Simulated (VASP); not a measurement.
# SnSeS (P3m1) in VASP: further runs, part 2 of 2

VASP 6.6.1.

### 3 Single point, PBEsol

Input file INCAR:

```
SYSTEM = SnSeS
PREC = Accurate ; ENCUT = 500
EDIFF = 1E-6 ; ISMEAR = 0
SIGMA = 0.05 ; LREAL = .FALSE.
LASPH = .TRUE. ; NELM = 120
ALGO = Normal ; ISIF = 2
LWAVE = .FALSE. ; LCHARG = .TRUE.
GGA = PS ; LELF = .TRUE.
LVHAR = .TRUE. ; NBANDS = 20
GGA_COMPAT = .FALSE.
```

Input file KPOINTS:

```
Automatic mesh
0
G
  9 9 6
  0 0 0
```

Input file POSCAR:

```
SnSeS
1.0
    3.5384862260      0.0000000000      0.0000000000
   -1.7692431130      3.0644189626      0.0000000000
    0.0000000000      0.0000000000      7.1865321877
Sn Se S
1 1 1
Direct
    0.3333333333      0.6666666667      0.0076460600
    0.0000000000      0.0000000000      0.7577104000
    0.6666666667      0.3333333333      0.2346445400
```

Potentials or basis: VASP PAW PBE potentials, release 64 (Sn_d, Se, S).

The run is started by

```sh
$ cat potpaw_PBE.64/Sn_d/POTCAR potpaw_PBE.64/Se/POTCAR potpaw_PBE.64/S/POTCAR > POTCAR
$ mpirun -np 1 vasp_std > vasp.out
```

OUTCAR:

```text
SYSTEM = SnSeS
   PREC = Accurate
   ENCUT = 500
   EDIFF = 1E-6
   ISMEAR = 0
   LREAL = .FALSE.
   LASPH = .TRUE.
   NELM = 120
   ISIF = 2
   GGA = PS

 ion  position               nearest neighbor table
   1  0.333  0.667  0.008-   3 2.61   3 2.61   3 2.61   2 2.72   2 2.72   2 2.72
   2  0.000  0.000  0.758-   1 2.72   1 2.72   1 2.72
   3  0.667  0.333  0.235-   1 2.61   1 2.61   1 2.61

  LATTYP: Found a hexagonal cell.
 ALAT       =     3.5384862260
 C/A-ratio  =     2.0309623180

  Lattice vectors:
[... 744 lines left out ...]

  FORCE on cell =-STRESS in cart. coord.  units (eV):
  Direction    XX          YY          ZZ          XY          YZ          ZX
  --------------------------------------------------------------------------------------
  -------------------------------------------------------------------------------------
  Total        2.2836145      2.2836145     -4.2166007      0.0000000      0.0000000      0.0000000
  in kB       46.9513792     46.9513792    -86.6937982      0.0000000      0.0000000      0.0000000
  external PRESSURE =       2.4029867 kB  Pullay stress =       0.0000000 kB

 VOLUME and BASIS-vectors are now :
 -----------------------------------------------------------------------------
  energy-cutoff  :      500.00
  volume of cell :       77.93
      direct lattice vectors                 reciprocal lattice vectors
     3.538486226  0.000000000  0.000000000     0.282606724  0.163163068  0.000000000
    -1.769243113  3.064418963  0.000000000     0.000000000  0.326326136  0.000000000
     0.000000000  0.000000000  7.186532188     0.000000000  0.000000000  0.139149172

 POSITION                                       TOTAL-FORCE (eV/Angst)
 -----------------------------------------------------------------------------------
     -0.00000      2.04295      0.05495         0.000000      0.000000      0.090864
      0.00000      0.00000      5.44531        -0.000000      0.000000      1.094571
      1.76924      1.02147      1.68628        -0.000000      0.000000     -1.185436
 -----------------------------------------------------------------------------------
    total drift:                                0.000000     -0.000000      0.000666

  FREE ENERGIE OF THE ION-ELECTRON SYSTEM (eV)
  ---------------------------------------------------
  free  energy   TOTEN  =       -13.2259803484 eV

  energy  without entropy=      -13.2251123762  energy(sigma->0) =      -13.22554636
```

stdout:

```text
POSCAR found type information on POSCAR SnSeS
 POSCAR found :  3 types and       3 ions
 scaLAPACK will be used
 -----------------------------------------------------------------------------
|                                                                             |
|                                                                             |
|     You enforced a specific xc type in the INCAR file but a different       |
|     I HOPE YOU KNOW WHAT YOU ARE DOING!                                     |
|                                                                             |
 -----------------------------------------------------------------------------

 LDA part: xc-table for (Slater+PW92), standard interpolation
 POSCAR, INCAR and KPOINTS ok, starting setup
 FFT: planning ... GRIDC
 FFT: planning ... GRID_SOFT
 FFT: planning ... GRID
 WAVECAR not read
 entering main loop
```

Wall time 72 s (1 thread of Intel Xeon (Emerald Rapids), shared host); peak memory 0.26 GiB.

What came out:

```yaml
Free_energy: -13.2260 eV
Pressure: 0.2 GPa
Largest_force: 1.185 eV/Å
Band_gap_on_the_k_mesh: zero (bands 13 and 14 overlap by 0.11 eV)
```

Forces in eV/Å, atoms in the order of the input:
```
Sn   0.000  0.000  0.091
Se   0.000  0.000  1.095
S    0.000  0.000 -1.185
```

Stress tensor (GPa, compression positive):
```
 4.70  0.00  0.00
 0.00  4.70  0.00
 0.00  0.00 -8.67
```

Levels at points of the mesh, in eV from the Fermi level:
| k point | band 10 | band 11 | band 12 | band 13 | band 14 | band 15 | band 16 | band 17 |
| --- | --- | --- | --- | --- | --- | --- | --- | --- |
| (0.00, 0.00, 0.00) | -1.00 | -1.00 | 0.04 | 0.04 | 0.83 | 3.53 | 4.92 | 4.92 |
| (0.00, 0.00, 0.50) | -1.01 | -1.01 | 0.05 | 0.05 | 2.01 | 3.46 | 4.87 | 4.87 |

Caveat: the stress differs along the axes, from -9 to 5 GPa; semilocal functionals underestimate gaps, and a narrow one can read as zero; the PAW data sets were made with another functional, which shifts forces and pressure a little; spin-orbit coupling is left out, which moves the levels of the heavy elements; this functional lacks dispersion, which binds layers or chains, so the pressure and a relaxed spacing across them are unreliable.
